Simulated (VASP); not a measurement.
Wanted: the native input for a VASP 6.6.1 run.

```
Task                   : relaxation of cell and atoms
Functional             : BLYP
Potentials or basis    : VASP PAW PBE potentials, release 64 (Zn, Ti_sv)
Cutoff                 : 600 eV
k mesh                 : 12 × 12 × 12
Occupations            : fermi-dirac, width 0.05 eV
Spin                   : no spin polarisation
Further INCAR settings : ALGO = Normal; EDIFF = 1e-06; IBRION = 2; EDIFFG = -0.01; NSW = 40; ISIF = 3
```

The structure of Ti2Zn lies in POSCAR:

```
Ti2Zn
1.0
   -1.5105126600      1.5105126600      5.2921710000
    1.5105126600     -1.5105126600      5.2921710000
    1.5105126600      1.5105126600     -5.2921710000
Zn Ti
1 2
Direct
    0.0000000000      0.0000000000      0.0000000000
    0.3362600200      0.3362600200      0.0000000000
    0.6637399800      0.6637399800      0.0000000000
```

The cell comes from a database or a generator and needn't be the stable form of this composition.

These files were run (other wordings do the same):

INCAR

```
SYSTEM = Ti2Zn
PREC = Accurate ; ENCUT = 600
EDIFF = 1E-6 ; ISMEAR = -1
SIGMA = 0.05 ; LREAL = .FALSE.
LASPH = .TRUE. ; NELM = 100
ALGO = Normal ; ISIF = 3
LWAVE = .FALSE. ; LCHARG = .FALSE.
GGA = B5 ; ALDAX = 1.0
AGGAX = 1.0 ; AGGAC = 1.0
ALDAC = 0.0 ; IBRION = 2
NSW = 40 ; EDIFFG = -0.01
```

KPOINTS

```
regular mesh
0
G
  12 12 12
  0 0 0
```

Potentials or basis: VASP PAW PBE potentials, release 64 (Zn, Ti_sv).

The run is started by

```bash
$ cat potpaw_PBE.64/Zn/POTCAR potpaw_PBE.64/Ti_sv/POTCAR > POTCAR
$ mpirun -np 1 vasp_std > vasp.out
```

It gave:

```yaml
Relaxed_volume: 16.96 Å³/atom
Relaxed_cell: a = 5.958 Å, b = 5.958 Å, c = 5.958 Å, α = 150.59°, β = 150.59°, γ = 42.07°
Space_group_after_relaxing_to_0.05_Å: I4/mmm (No. 139)
Energy_gained_by_relaxing: 16.8 meV/atom
Ionic_steps: 11
Pressure_after_relaxing: 0.0 GPa
Largest_force_after_relaxing: 0.007 eV/Å
Band_gap_on_the_k_mesh: none (metal or under the smearing width)
```

Caveat: the PAW data sets were made with another functional, which shifts forces and pressure a little.

Wall time 48 min on 1 thread of Intel(R) Xeon(R) Platinum 8488C (Sapphire Rapids), on a shared host, peak memory 0.48 GiB.
